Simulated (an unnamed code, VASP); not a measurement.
**Cross-check of C (Diamond) between VASP and the unnamed code**

Aim: how closely do two programs agree when they are given the same cell, functional and k mesh? The structure shown comes from an earlier run, which isn't shown and may have moved the atoms alone.

Method: plane waves, with VASP 6.6.1 beside it; r2SCAN, in the unnamed code.

## (1) Starting point

It takes space group Fd-3m (No. 227, cubic). The conventional cell has a = 3.560 Å, b = 3.560 Å, c = 3.560 Å, α = 90.00°, β = 90.00°, γ = 90.00°. Nearest to C lie 4 C at 1.54 Å.

## (2) the unnamed code: elastic constants, r2SCAN

The unnamed code runs on its PAW soft_1 files.

Elastic constants are differences of stresses under small strains, so they test the stress and the mesh.

Input file input.yaml:

```yaml
crystal:
  lattice:
    - [0.0, 1.7801431228, 1.7801431228]
    - [1.7801431228, 0.0, 1.7801431228]
    - [1.7801431228, 1.7801431228, 0.0]
  atoms:
    - { symbol: C, position: [0.0, 0.0, 0.0] }
    - { symbol: C, position: [0.25, 0.25, 0.25] }
kpoints:
  mp_grid: { grid: [10, 10, 10] }
hamiltonian:
  xc: r2scan
  pseudopotentials: { kind: paw, paw: { folder: soft_1 } }
scf:
  occupations: { method: fixed }
output:
  forces: true
  stress: true
  eigenvalues: true
elastic:
  mode: relaxed_ion
  stencil: two_point
```

Started as:

```
$ dft run input.yaml --threads 4 --pin off --max-ram 15360MiB --backend cpu --events-out ev --progress --plain --runs-dir out
```

Numbers of over 12 decimals in the logs are rounded to 6 here.

Log:

```text
Engine: dft, aarch64-unknown-linux-gnu
Pseudopotentials: kind: paw
Pseudopotential: C, paw, valence charge 4, recommended cutoff 500 eV (meta_gga), soft_1/C.paw
Functional definition: r2SCAN
  parameter k0 = 0.174
  parameter k1 = 0.065
  parameter a1 = 4.9479
  exchange = r2scan_x(k0 = k0, k1 = k1, a1 = a1)
  correlation = r2scan_c
Crystal: 2 atoms, lattice volume = 11.282 Å³
Basis set: ecut = 500 eV, 283 PW (Γ), exchange–correlation on 80×80×80 points (64 copies of the dense FFT grid, shifted against one another)
Bands: 8, of which v1, the nominal top of the filled ones, is band 4 counted from 1 (3 counted from 0)
Symmetry: 48 space group operations
Space group: Fd-3m (ITA 227), of the structure as read, at distance tolerance 2.2e-5 Å
k-points: 47 of 1000
Non-local potential: C, projectors of the file, l = 0: 2, l = 1: 2, l = 2: 1
PAW form: soft (Blöchl's): semilocal exchange-correlation on the pseudo side does not see the compensation charge
PAW frozen core: C, regenerated for the run's functional (the file was generated under x = pbe(κ = 0.804, μ = 0.219515), c = pbe(β = 0.066725))
PAW one-centre angular grid: C, 302 points (default); XC on 219 of its mesh's 2255 points in the sphere
Initial density: superposition of atomic densities (chi_scale 0.1, normalization cell)
Initial wavefunctions: pseudopotential atomic-orbital guess
Functional: x = r2scan, c = r2scan; τ floored in thin density (d = 2e-4 eV/Å³)
SCF iter   1: F=—  HF=-503.337102 eV  |F-HF|=—  |Δ(HF+E_count)|=         —  Δρ=1.37e-1  dr2=1.45e0  dr2_τ=4.78e-1  ethr=3.10e-3  ⟨swp⟩=3.9  Hψ=2216  notcnv=0  defer=66
preconditioner: auto → none  [insulator: Δε(μ)=4.890 eV  Ē_g=20.875 eV  n_scr=0 (ndim 8)  ℏωp=31.3 eV  f_vac=0.000  ε∞_Penn≈3.2]
SCF iter   2: F=—  HF=-503.107010 eV  |F-HF|=—  |Δ(HF+E_count)|=   2.30e-1  Δρ=5.89e-2  dr2=2.34e-1  dr2_τ=6.48e-3  ethr=3.10e-3  ⟨swp⟩=2.6  Hψ=1045  notcnv=0  defer=68
SCF iter   3: F=—  HF=-503.106190 eV  |F-HF|=—  |Δ(HF+E_count)|=   8.20e-4  Δρ=5.94e-3  dr2=1.33e-3  dr2_τ=1.84e-4  ethr=2.93e-3  ⟨swp⟩=3.0  Hψ=676  notcnv=0  defer=76
SCF iter   4: F=—  HF=-503.106903 eV  |F-HF|=—  |Δ(HF+E_count)|=   7.13e-4  Δρ=6.05e-4  dr2=2.56e-5  dr2_τ=2.17e-6  ethr=1.66e-5  ⟨swp⟩=3.1  Hψ=667  notcnv=0  defer=91
SCF iter   5: F=—  HF=-503.106896 eV  |F-HF|=—  |Δ(HF+E_count)|=   6.73e-6  Δρ=1.70e-5  dr2=6.49e-9  dr2_τ=3.33e-9  ethr=3.20e-7  ⟨swp⟩=2.2  Hψ=573  notcnv=0  defer=57
SCF iter   6: F=—  HF=-503.106897 eV  |F-HF|=—  |Δ(HF+E_count)|=   7.13e-7  Δρ=1.58e-6  dr2=8.35e-11  dr2_τ=1.04e-11  ethr=8.12e-11  ⟨swp⟩=2.0  Hψ=564  notcnv=0  defer=15
SCF iter   7: F=—  HF=-503.106897 eV  |F-HF|=—  |Δ(HF+E_count)|=  8.96e-11  Δρ=2.12e-7  dr2=1.47e-12  dr2_τ=3.94e-13  ethr=1.04e-12  ⟨swp⟩=2.1  Hψ=536  notcnv=0  defer=15
SCF iter   8: F=-503.106897 eV  HF=-503.106897 eV  |F-HF|=1.14e-13  |Δ(HF+E_count)|=  1.99e-12  Δρ=1.05e-8  dr2=3.07e-15  dr2_τ=2.42e-16  ethr=1.00e-12  ⟨swp⟩=6.0  Hψ=1862  notcnv=0
SCF 1 converged in 8 iterations: F = -503.106897 eV  dr2 = 3.07e-15
  greatest PAW one-centre occupation: 0.660 electrons in one spin orbital (limit 2), on the C atom at site 1 (counted from 0), in its partial waves of l = 0
Initial density: handed on by an earlier stage of this run
Initial wavefunctions: those handed on with the density
iter 1 solved again at ethr=1.00e-12 eV; its pass at ethr=3.10e-3 eV (dr2=3.24e-15 eV) is discarded
SCF iter   1: F=—  HF=-503.106897 eV  |F-HF|=—  |Δ(HF+E_count)|=         —  Δρ=1.05e-8  dr2=3.03e-15  dr2_τ=2.37e-16  ethr=1.00e-12  ⟨swp⟩=1.0  Hψ=2447  notcnv=0
preconditioner: auto → none  [insulator: Δε(μ)=4.406 eV  Ē_g=20.824 eV  n_scr=0 (ndim 8)  ℏωp=31.3 eV  f_vac=0.000  ε∞_Penn≈3.3]
SCF iter   2: F=-503.106897 eV  HF=-503.106897 eV  |F-HF|=1.71e-13  |Δ(HF+E_count)|=  1.71e-13  Δρ=5.45e-9  dr2=7.65e-16  dr2_τ=9.30e-17  ethr=1.00e-12  ⟨swp⟩=3.9  Hψ=1058  notcnv=0
SCF 2 converged in 2 iterations: F = -503.106897 eV  dr2 = 7.65e-16
Crystal: 2 atoms, lattice volume = 11.260 Å³
Symmetry: 16 space group operations
k-points: 102 of 1000
iter 1 solved again at ethr=2.87e-7 eV; its pass at ethr=3.10e-3 eV (dr2=2.30e-5 eV) is discarded
SCF iter   1: F=—  HF=-503.106720 eV  |F-HF|=—  |Δ(HF+E_count)|=         —  Δρ=4.90e-4  dr2=2.22e-5  dr2_τ=2.50e-5  ethr=2.87e-7  ⟨swp⟩=2.0  Hψ=5541  notcnv=0  defer=163
preconditioner: auto → none  [insulator: Δε(μ)=4.357 eV  Ē_g=20.855 eV  n_scr=0 (ndim 8)  ℏωp=31.3 eV  f_vac=0.000  ε∞_Penn≈3.3]
SCF iter   2: F=—  HF=-503.106738 eV  |F-HF|=—  |Δ(HF+E_count)|=   1.82e-5  Δρ=2.17e-4  dr2=4.19e-6  dr2_τ=1.44e-7  ethr=2.77e-7  ⟨swp⟩=2.0  Hψ=1156  notcnv=0  defer=75
SCF iter   3: F=—  HF=-503.106738 eV  |F-HF|=—  |Δ(HF+E_count)|=   2.17e-7  Δρ=1.90e-5  dr2=1.69e-8  dr2_τ=1.66e-9  ethr=5.23e-8  ⟨swp⟩=2.1  Hψ=1230  notcnv=0
[...]
SCF iter   3: F=—  HF=-503.106812 eV  |F-HF|=—  |Δ(HF+E_count)|=  9.35e-11  Δρ=4.09e-7  dr2=6.48e-12  dr2_τ=8.86e-13  ethr=1.05e-11  ⟨swp⟩=2.0  Hψ=1999  notcnv=0
SCF iter   4: F=—  HF=-503.106812 eV  |F-HF|=—  |Δ(HF+E_count)|=  5.06e-12  Δρ=5.70e-8  dr2=1.10e-13  dr2_τ=2.24e-14  ethr=8.10e-14 (applied; sched 1.00e-12)  ⟨swp⟩=2.1  Hψ=2034  notcnv=0
SCF iter   5: F=-503.106812 eV  HF=-503.106812 eV  |F-HF|=1.14e-13  |Δ(HF+E_count)|=  1.71e-13  Δρ=6.24e-9  dr2=1.57e-15  dr2_τ=1.62e-16  ethr=1.00e-12  ⟨swp⟩=4.0  Hψ=3925  notcnv=0
SCF 6 converged in 5 iterations: F = -503.106812 eV  dr2 = 1.57e-15
relax step   2: F+E_penalty+E_count = -503.10681162 eV  Δ(F+E_penalty+E_count) = -1.809e-7 eV  max|allowed force component| = 2.068e-3 eV/Å  Δτ_max = 0.0000 Å  (5 SCF iters, accepted)
[...]
relax step   3: F+E_penalty+E_count = -503.10681168 eV  Δ(F+E_penalty+E_count) = -5.535e-8 eV  max|allowed force component| = 6.306e-8 eV/Å  Δτ_max = 0.0000 Å  (5 SCF iters, accepted)
[...]
relax step   1: F+E_penalty+E_count = -503.10681144 eV  Δ(F+E_penalty+E_count) = +0.000e0 eV  max|allowed force component| = 4.272e-3 eV/Å  Δτ_max = 0.0000 Å  (7 SCF iters, accepted)
[...]
relax step   2: F+E_penalty+E_count = -503.10681168 eV  Δ(F+E_penalty+E_count) = -2.362e-7 eV  max|allowed force component| = 8.939e-8 eV/Å  Δτ_max = 0.0001 Å  (5 SCF iters, accepted)
iter 1 solved again at ethr=1.00e-12 eV; its pass at ethr=3.10e-3 eV (dr2=6.02e-15 eV) is discarded
SCF iter   1: F=—  HF=-503.106812 eV  |F-HF|=—  |Δ(HF+E_count)|=         —  Δρ=1.21e-8  dr2=5.94e-15  dr2_τ=6.16e-16  ethr=1.00e-12  ⟨swp⟩=1.0  Hψ=8893  notcnv=0
SCF iter   2: F=-503.106812 eV  HF=-503.106812 eV  |F-HF|=0.00e0  |Δ(HF+E_count)|=  3.41e-13  Δρ=6.43e-9  dr2=1.64e-15  dr2_τ=6.33e-17  ethr=1.00e-12  ⟨swp⟩=4.0  Hψ=3874  notcnv=0
SCF 11 converged in 2 iterations: F = -503.106812 eV  dr2 = 1.64e-15
SCF converged after 2 iterations
Free energy (F): -503.106897 eV
Harris-Foulkes:  -503.106897 eV  (|F-HF|=1.71e-13)
Internal energy: -503.106897 eV  (E = F + TS)
E sigma→0 (E₀):  -503.106897 eV
Fermi energy:    13.417870 eV
--- Per-component energies (eV) ---
  E_band       = 30.996280
  E_kinetic    = 180.009193
  E_local      = -109.022984  (includes V_loc(G=0)·N_el)
  E_nonlocal   = 45.143881
  E_hartree    = 26.319602
  E_xc         = -93.972199
  E_vxc        = -129.195333  (∫ρ·V_xc dr)
  E_paw        = -202.942733  (= ΣΔE_a)
  E_vpaw       = -15.363901  (= ΣTr[D̂ρ^β])
  E_aug_tail   = 0.000006  (compensation charges beyond the density's cutoff)
  E_vtau       = 6.786213  (kinetic-family band-sum trace: ∫τ·v_τ [+ j·A + Jᵃ·Aᵃ] dr)
  E_ewald      = -348.592115
  E_core_change = -0.049548  (= ΣΔE_core)
  E_smearing   = -0.000000  (= −TS)
  E_closure    = 0.000000  (closes the sum)
  Σ components = -503.106897   (vs F -503.106897, Δ=0.00e0)
--- Forces (eV/Å), atoms counted from 1 ---
  atom   1  C     -0.00000000     0.00000000     0.00000000
  atom   2  C     -0.00000000     0.00000000     0.00000000
  max |Σ_I F_I| component: 1.48e-16 eV/Å
--- Stress (GPa, compression-positive) ---
       -0.000743      -0.000000       0.000000
       -0.000000      -0.000743       0.000000
        0.000000       0.000000      -0.000743
  P = ⅓ Tr σ = -0.0007 GPa (-0.007 kbar)
--- Band table (eV; the first three rows and the last of 47) ---
  k-point 0: bands = ["-9.3374", "13.4179", "13.4179", "13.4179", "19.3112", "19.3112", "19.3112", "27.2750"]
  k-point 1: bands = ["-9.0474", "11.6210", "12.9406", "12.9406", "19.9384", "19.9384", "20.3176", "27.5694"]
  k-point 2: bands = ["-8.1828", "8.2105", "12.0058", "12.0058", "21.1453", "21.1453", "21.5570", "28.3870"]
  k-point 46: bands = ["0.4887", "0.4887", "4.8697", "4.8697", "23.3440", "23.3440", "27.7038", "27.7038"]
--- Elastic constants: 2 strain directions × 2 members + reference (group order 48) ---
  dense FFT box of the reference and of every strained cell: 20×20×20
  strains applied: 11, 23; error gains: componentwise 1.00 (the most a stress slope's error grows in a printed constant), spectral 1.73 (1 for all six strains in a standard setting)
  C = ∂σ_k/∂η_j (tension-positive GPa; Voigt order 11 22 33 23 13 12):
      1110.324    119.546    119.546     -0.000     -0.000     -0.000
       119.546   1110.324    119.546     -0.000     -0.000     -0.000
       119.546    119.546   1110.324     -0.000      0.000     -0.000
        -0.000      0.000      0.000    585.783      0.000     -0.000
         0.000      0.000      0.000     -0.000    585.783     -0.000
         0.000     -0.000      0.000      0.000      0.000    585.783
  reference stress σ⁰ (GPa):      0.001      0.001      0.001     -0.000     -0.000      0.000
  C* (energy form; C + prestress term) asymmetry max|C*_kj − C*_jk| = 1.421e-14 GPa — a small one proves nothing (zero by symmetry where the batch's group is 432, −43m or m−3m); a large one is finite-difference/SCF noise where every solve meets its electron count
  moduli (Voigt/Reuss/Hill, GPa): K = 449.81/449.81/449.81   G = 549.63/545.94/547.78   E = 1168.86   ν = 0.067
  mechanically stable: yes (min eigenvalue of sym C = 585.78 GPa)
  strain η (Voigt 11):  stress-route row diagonal C_11 = 1110.32 GPa, energy-path curvature d²(F+E_count+ΔE)/dδ²/Ω₀ = 1110.44 GPa
         δ    σ_11 (GPa)             F (eV)   n_scf  n_hpsi   n_pw
    -2.000e-3      -2.2267        -503.1067376       7   15108    302   relax 0 steps, max|allowed force component| 1.94e-16 eV/Å
     2.000e-3       2.2146        -503.1067375       5   12882    302   relax 0 steps, max|allowed force component| 2.22e-16 eV/Å
  strain η (Voigt 23):  stress-route row diagonal C_44 = 585.78 GPa, energy-path curvature d²(F+E_count+ΔE)/dδ²/Ω₀ = 585.69 GPa
         δ    σ_23 (GPa)             F (eV)   n_scf  n_hpsi   n_pw
    -2.000e-3      -1.1716        -503.1068117       2   14747    302   relax 3 steps, max|allowed force component| 6.31e-8 eV/Å
     2.000e-3       1.1716        -503.1068117       2   14713    302   relax 2 steps, max|allowed force component| 8.94e-8 eV/Å
```

Run time: 5.2 s. Hardware: 4 threads of Arm Neoverse V1, shared host; peak memory 0.32 GiB.

Reading the cycles: dr2 is the Hartree energy of the density residual (eV), the measure of convergence; HF is the Harris–Foulkes estimate of the energy, which meets the free energy F at convergence.

[end of part 1 of 2]

[Lines on the potential files, build, host, timing and source positions are cut from VASP's logs without a mark.]

[Logs are printed without paths, hosts, clocks, repeated set-up lines and the standing remarks that a program may print on its own settings, such as how far it seeks lower states.]

[Hosts, paths, dates, database ids (printed as entryN), source tags and the programs' standing remarks are cut or masked in the printed files.]

[VASP runs that did not converge can be left out without a line of their own.]
